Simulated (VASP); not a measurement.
# ZnP8 in VASP: notebook

Runs on ZnP8. Level: PBE+D3(BJ). Tasks: single point.

All numbers are computed with VASP 6.6.1; they aren't measurements. Logs are shortened: lines on timing, memory, paths and dates and some standing lists are left out, and cuts for length are marked.

## Step 1: The cell of the first run

The cell holds a slab with vacuum, 9 atoms: a = 3.323 Å, b = 4.167 Å, c = 26.264 Å, α = 90.00°, β = 90.00°, γ = 90.00°.

## Step 2: Single point, PBE+D3(BJ)

The input, INCAR:

```
SYSTEM = ZnP8
PREC = Accurate
ENCUT = 520
EDIFF = 1E-6
ISMEAR = 0
SIGMA = 0.1
LREAL = .False.
LASPH = .True.
NELM = 80
ALGO = Normal
ISIF = 2
LWAVE = .False.
LCHARG = .False.
LDIPOL = .True.
IDIPOL = 3
DIPOL = 0.5 0.5 0.489
GGA = PE
IVDW = 12
NBANDS = 36
```

The input, KPOINTS:

```
Automatic mesh
0
Gamma
  9 7 1
  0 0 0
```

The input, POSCAR:

```
ZnP8
1.0
    3.3225243309      0.0000000000      0.0000000000
    0.0000000000      4.1668622004      0.0000000000
    0.0000000000      0.0000000000     26.2641153283
P Zn
8 1
Direct
    0.5000000000      0.9280971962      0.3236354964
    0.0000000000      0.5719028038      0.3236354964
    0.5000000000      0.0719028038      0.4061950989
    0.0000000000      0.4280971962      0.4061950989
    0.0000000000      0.9278178076      0.5173263509
    0.5000000000      0.5721821924      0.5173263509
    0.0000000000      0.0732359302      0.5997013578
    0.5000000000      0.4267640698      0.5997013578
    0.5000000000      0.0732359302      0.7078234734
```

Potentials or basis: VASP PAW PBE potentials, release 64 (P, Zn).

On the command line:

```console
> cat potpaw_PBE.64/P/POTCAR potpaw_PBE.64/Zn/POTCAR > POTCAR
> mpirun -np 1 vasp_std > vasp.out
```

OUTCAR:

```text
SYSTEM = ZnP8
   PREC = Accurate
   ENCUT = 520
   EDIFF = 1E-6
   ISMEAR = 0
   LREAL = .False.
   LASPH = .True.
   NELM = 80
   ISIF = 2
   GGA = PE
   IVDW = 12
 IVDW          = 12

 ion  position               nearest neighbor table
   1  0.500  0.928  0.324-   2 2.23   2 2.23   3 2.25
   2  0.000  0.572  0.324-   1 2.23   1 2.23   4 2.25
   3  0.500  0.072  0.406-   4 2.23   4 2.23   1 2.25
   4  0.000  0.428  0.406-   3 2.23   3 2.23   2 2.25
   5  0.000  0.928  0.517-   6 2.23   6 2.23   7 2.25
   6  0.500  0.572  0.517-   5 2.23   5 2.23   8 2.25
   7  0.000  0.073  0.600-   8 2.22   8 2.22   5 2.25
   8  0.500  0.427  0.600-   7 2.22   7 2.22   6 2.25
   9  0.500  0.073  0.708-

  LATTYP: Found a simple orthorhombic cell.
 ALAT       =     3.3225243309
 B/A-ratio  =     1.2541254135
 C/A-ratio  =     7.9048677188

  Lattice vectors:

 A1 = (   3.3225243309,   0.0000000000,   0.0000000000)
 A2 = (   0.0000000000,   4.1668622004,   0.0000000000)
 A3 = (   0.0000000000,   0.0000000000,  26.2641153283)

Analysis of symmetry for initial positions (statically):
=====================================================================
 Subroutine PRICEL returns:
 Original cell was already a primitive cell.

 Routine SETGRP: Setting up the symmetry group for a
 simple orthorhombic supercell.

 Subroutine GETGRP returns: Found  2 space group operations
 (whereof  2 operations were pure point group operations)
 out of a pool of  8 trial point group operations.

The static configuration has the point symmetry C_1h.

Analysis of symmetry for dynamics (positions and initial velocities):
=====================================================================
 Subroutine PRICEL returns:
 Original cell was already a primitive cell.

 Routine SETGRP: Setting up the symmetry group for a
 simple orthorhombic supercell.

 Subroutine GETGRP returns: Found  2 space group operations
 (whereof  2 operations were pure point group operations)
 out of a pool of  8 trial point group operations.

The dynamic configuration has the point symmetry C_1h.

 Subroutine INISYM returns: Found  2 space group operations
 (whereof  2 operations are pure point group operations),
 and found     1 'primitive' translations

----------------------------------------------------------------------------------------

                                     Primitive cell

  volume of cell :     363.6136

  direct lattice vectors                    reciprocal lattice vectors
     3.322524331  0.000000000  0.000000000     0.300975975  0.000000000  0.000000000
     0.000000000  4.166862200  0.000000000     0.000000000  0.239988738  0.000000000
     0.000000000  0.000000000 26.264115328     0.000000000  0.000000000  0.038074764

  length of vectors
     3.322524331  4.166862200 26.264115328     0.300975975  0.239988738  0.038074764

  position of ions in fractional coordinates (direct lattice)
     0.500000000  0.928097196  0.323635496
     0.000000000  0.571902804  0.323635496
     0.500000000  0.071902804  0.406195099
     0.000000000  0.428097196  0.406195099
     0.000000000  0.927817808  0.517326351
     0.500000000  0.572182192  0.517326351
     0.000000000  0.073235930  0.599701358
     0.500000000  0.426764070  0.599701358
     0.500000000  0.073235930  0.707823473

  ion indices of the primitive-cell ions
   primitive index   ion index
                 1           1
                 2           2
                 3           3
                 4           4
                 5           5
                 6           6
                 7           7
                 8           8
                 9           9

----------------------------------------------------------------------------------------

 KPOINTS: Automatic mesh

Automatic generation of k-mesh.
 Grid dimensions read from file:
 generate k-points for:    9    7    1

 Generating k-lattice:

  Cartesian coordinates                     Fractional coordinates (reciprocal lattice)
     0.033441775  0.000000000  0.000000000     0.111111111  0.000000000  0.000000000
     0.000000000  0.034284105  0.000000000     0.000000000  0.142857143  0.000000000
     0.000000000  0.000000000  0.038074764     0.000000000  0.000000000  1.000000000

  Length of vectors
     0.033441775  0.034284105  0.038074764

  Shift w.r.t. Gamma in fractional coordinates (k-lattice)
     0.000000000  0.000000000  0.000000000

 Subroutine IBZKPT returns following result:
 ===========================================

 Found     20 irreducible k-points:

 Following reciprocal coordinates:
            Coordinates               Weight
  0.000000  0.000000  0.000000      1.000000
  0.111111  0.000000  0.000000      2.000000
  0.222222  0.000000  0.000000      2.000000
  0.333333  0.000000  0.000000      2.000000
  0.444444  0.000000  0.000000      2.000000
  0.000000  0.142857  0.000000      2.000000
[... 12 lines left out ...]
  0.333333  0.428571  0.000000      4.000000
  0.444444  0.428571  0.000000      4.000000
   k-points           NKPTS =     20   k-points in BZ     NKDIM =     20   number of bands    NBANDS=     36
   number of dos      NEDOS =    301   number of ions     NIONS =      9
   total plane-waves  NPLWV = 175616
   dimension x,y,z NGX =    28 NGY =   32 NGZ =  196
   dimension x,y,z NGXF=    56 NGYF=   64 NGZF=  392
   ions per type =               8   1
   NGX,Y,Z   is equivalent  to a cutoff of  14.01, 12.77, 12.41 a.u.
   NGXF,Y,Z  is equivalent  to a cutoff of  28.02, 25.53, 24.81 a.u.
 SYSTEM =  ZnP8
   PREC   = accura    normal or accurate (medium, high low for compatibility)
   ISTART =      0    job   : 0-new  1-cont  2-samecut
   ICHARG =      2    charge: 1-file 2-atom 10-const
   ISPIN  =      1    spin polarized calculation?
   LNONCOLLINEAR =      F non collinear calculations
   LSORBIT =      F    spin-orbit coupling
   LASPH  =      T    aspherical Exc in radial PAW
   ENCUT  =  520.0 eV  38.22 Ry    6.18 a.u.   6.18  7.75 48.83*2*pi/ulx,y,z
   NELM   =     80;   NELMIN=  2; NELMDL= -5     # of ELM steps
   EDIFF  = 0.1E-05   stopping-criterion for ELM
   LREAL  =      F    real-space projection
   EDIFFG = 0.1E-04   stopping-criterion for IOM
   NSW    =      0    number of steps for IOM
   IBRION =     -1    ionic relax: 0-MD 1-quasi-New 2-CG
   NFREE  =      0    steps in history (QN), initial steepest desc. (CG)
   ISIF   =      2    stress and relaxation
   ISYM   =      2    0-nonsym 1-usesym 2-fastsym
   POTIM  = 0.5000    time-step for ionic-motion
   TEBEG  =    0.0;   TEEND  =   0.0 temperature during run
   PSTRESS=    0.0 pullay stress
   NELECT =      52.0000    total number of electrons
   NUPDOWN=      -1.0000    fix difference up-down
   EMIN   =  10.00;   EMAX   =-10.00  energy-range for DOS
   EFERMI =   0.00;   METHOD = LEGACY
   ISMEAR =     0;   SIGMA  =   0.10  broadening in eV -4-tet -1-fermi 0-gaus
   EFERMI_NEDOS =   21; number of points for ismear=-14 and -15
   IALGO  =     38    algorithm
   IMIX   =      4    mixing-type and parameters
     AMIX     =   0.40;   BMIX     =  1.00
     AMIX_MAG =   1.60;   BMIX_MAG =  1.00
  volume/ion in A,a.u.               =      40.40       272.64
  Fermi-wavevector in a.u.,A,eV,Ry     =   0.856109  1.617812  9.972026  0.732923
  Thomas-Fermi vector in A             =   1.972961
   LORBIT       =      0    0 simple, 1 ext, 2 COOP (PROOUT), +10 PAW based schemes
   GGA     = PE    functional components
   LHFCALC =     F    Hartree Fock is set to
   AEXX    =    0.0000 exact exchange contribution
   IVDW    =    12    specifies the selected vdW correction
   LEPSILON=     F    determine dielectric tensor
   LRPA    =     F    only Hartree local field effects (RPA)
 non-spin polarized calculation
 Gauss-broadening in eV      SIGMA  =   0.10
  energy-cutoff  :      520.00
  volume of cell :      363.61
 maximum number of plane-waves:      9856
 NGX is ok and might be reduce to    28
   NGX = 13   NGY = 15   NGZ = 97

 dipolmoment           0.000000      0.000000      0.252535 electrons x Angstroem

 number of electron      51.9999986 magnetization

 dipolmoment           0.000000      0.000000     -0.009888 electrons x Angstroem

 Free energy of the ion-electron system (eV)
  ---------------------------------------------------
  ext. energy  EPLUGINS =         0.00000000
  ---------------------------------------------------
  free energy    TOTEN  =       -42.99077979 eV

  energy without entropy =      -42.98822455  energy(sigma->0) =      -42.98950217

 E-fermi :   0.5278     XC(G=0):  -5.2159

 val. band max:        0.4819723282   @ k =   0.0000   0.0000   0.0000
 cond. band min:       0.5938836618   @ k =   0.0000   0.0000   0.0000
 fundamental gap:      0.1119113337
 Fermi energy:         0.5277739756

 k-point     1 :       0.0000    0.0000    0.0000
  band No.  band energies     occupation
      1     -15.4104      2.00000
      2     -15.1953      2.00000
      3     -12.8023      2.00000
      4     -12.3299      2.00000
      5      -8.5924      2.00000
      6      -8.4639      2.00000
[... 28 lines left out ...]
     35       3.9194      0.00000
     36       4.3757      0.00000

 k-point     2 :       0.1111    0.0000    0.0000
  band No.  band energies     occupation
      1     -15.2631      2.00000
      2     -15.0489      2.00000
      3     -12.6503      2.00000
      4     -12.1790      2.00000
      5      -8.7585      2.00000
      6      -8.6505      2.00000
[... 28 lines left out ...]
     35       3.8092      0.00000
     36       4.5425      0.00000
[... 661 lines left out ...]
     35       4.6894      0.00000
     36       4.8328      0.00000

 k-point    20 :       0.4444    0.4286    0.0000
  band No.  band energies     occupation
      1     -12.2692      2.00000
      2     -12.1296      2.00000
      3     -11.8884      2.00000
      4     -11.7790      2.00000
      5      -9.8946      2.00000
      6      -9.6983      2.00000
[... 28 lines left out ...]
     35       5.0755      0.00000
     36       5.1415      0.00000

------------------------ aborting loop because EDIFF is reached ----------------------------------------

 vacuum level on the upper side and lower side of the slab       (xc-potential included)        -0.237        -0.180

 Edisp (eV)   -3.04114

 E8    (eV) :    -1.1945

  FORCE on cell =-STRESS in cart. coord.  units (eV):
  Direction    XX          YY          ZZ          XY          YZ          ZX
  --------------------------------------------------------------------------------------
  -------------------------------------------------------------------------------------
  Total      -0.13215     0.14808    -0.16240     0.00000    -0.34705     0.00000
  in kB      -0.58228     0.65246    -0.71560     0.00000    -1.52919     0.00000
  external pressure =       -0.22 kB  Pullay stress =        0.00 kB

 VOLUME and BASIS-vectors are now :
 -----------------------------------------------------------------------------
  energy-cutoff  :      520.00
  volume of cell :      363.61
      direct lattice vectors                 reciprocal lattice vectors
     3.322524331  0.000000000  0.000000000     0.300975975  0.000000000  0.000000000
     0.000000000  4.166862200  0.000000000     0.000000000  0.239988738  0.000000000
     0.000000000  0.000000000 26.264115328     0.000000000  0.000000000  0.038074764

 POSITION                                       TOTAL-FORCE (eV/Angst)
 -----------------------------------------------------------------------------------
      1.66126      3.86725      8.50000         0.000000     -0.124519      0.080794
      0.00000      2.38304      8.50000         0.000000      0.128830      0.080320
      1.66126      0.29961     10.66835         0.000000      0.046303     -0.082062
      0.00000      1.78382     10.66835         0.000000     -0.042401     -0.078792
      0.00000      3.86609     13.58712         0.000000     -0.050519     -0.038868
      1.66126      2.38420     13.58712         0.000000      0.105973     -0.043859
      0.00000      0.30516     15.75063         0.000000     -0.129125     -0.021175
      1.66126      1.77827     15.75063         0.000000      0.130384      0.094046
      1.66126      0.30516     18.59036         0.000000     -0.064926      0.009595
 -----------------------------------------------------------------------------------
    total drift:                                0.000000     -0.001541     -0.000225

  FREE ENERGIE OF THE ION-ELECTRON SYSTEM (eV)
  ---------------------------------------------------
  free  energy   TOTEN  =       -46.0319246258 eV

  energy  without entropy=      -46.0293693857  energy(sigma->0) =      -46.03064701

 vacuum level on the upper side and lower side of the slab         4.564         4.662
```

Run time: 5.9 min. Hardware: 1 thread of Intel Xeon Platinum 8488C (Sapphire Rapids), shared host; peak memory 0.55 GiB.

Results:

```yaml
Free_energy: -46.0319 eV
Largest_force: 0.161 eV/Å
Band_gap_on_the_k_mesh: 0.11 eV
Dispersion_energy_per_atom: -0.338 eV
```

Forces in eV/Å, atoms in the order of the input:
```
P    0.000 -0.125  0.081
P    0.000  0.129  0.080
P    0.000  0.046 -0.082
P    0.000 -0.042 -0.079
P    0.000 -0.051 -0.039
P    0.000  0.106 -0.044
P    0.000 -0.129 -0.021
P    0.000  0.130  0.094
Zn   0.000 -0.065  0.010
```

Levels at points of the mesh, in eV from the valence-band top:
```
           k point  band 24  band 25  band 26  band 27  band 28  band 29
(0.00, 0.00, 0.00)    -2.17    -0.85     0.00     0.11     0.74     0.87
```

Caveat: semilocal functionals underestimate gaps, and a narrow one can read as zero.

## Step 3: Single point, PBE+D3(BJ)

The input, INCAR:

```
  PREC = Accurate
  ENCUT = 520
  EDIFF = 1E-6
  ISMEAR = 0
  SIGMA = 0.1
  LREAL = False
  LASPH = True
  NELM = 100
  ALGO = Normal
  ISIF = 2
  LWAVE = False
  LCHARG = False
  LDIPOL = True
  IDIPOL = 3
  DIPOL = 0.5 0.5 0.490
  GGA = PE
  IVDW = 12
  NBANDS = 36
```

The input, KPOINTS:

```
Automatic mesh
0
Gamma
  9 7 1
```

Edit POSCAR of step 2 so:

```diff
@@ -16,2 +16,2 @@
     0.5000000000      0.4267640698      0.5997013578
-    0.5000000000      0.0732359302      0.7078234734
+    0.5000000000      0.3232359302      0.7130401131
```

Potentials or basis: VASP PAW PBE potentials, release 64 (P, Zn).

On the command line:

```console
> cat potpaw_PBE.64/P/POTCAR potpaw_PBE.64/Zn/POTCAR > POTCAR
> mpirun -np 1 vasp_std > vasp.out
```

Run time: 6.2 min. Hardware: 1 thread of Intel Xeon Platinum 8488C (Sapphire Rapids), shared host; peak memory 0.56 GiB.

Results (log left out):

- Free energy: -45.9899 eV
- Largest force: 0.160 eV/Å
- Band gap on the k mesh: 0.14 eV
- Dispersion energy per atom: -0.336 eV

Forces in eV/Å, atoms in the order of the input:
```
P    0.000 -0.129  0.064
P    0.000  0.132  0.090
P    0.000  0.054 -0.087
P    0.000 -0.041 -0.058
P    0.000 -0.047  0.018
P    0.000  0.086 -0.129
P    0.000 -0.144  0.059
P    0.000  0.110  0.042
Zn   0.000 -0.021  0.002
```

Levels at points of the mesh, in eV from the valence-band top:
```csv
k point,band 23,band 24,band 25,band 26,band 27,band 28,band 29,band 30
"(0.00, 0.00, 0.00)",-2.19,-2.19,-0.82,0.00,0.15,0.77,0.89,1.14
```

Caveat: semilocal functionals underestimate gaps, and a narrow one can read as zero.
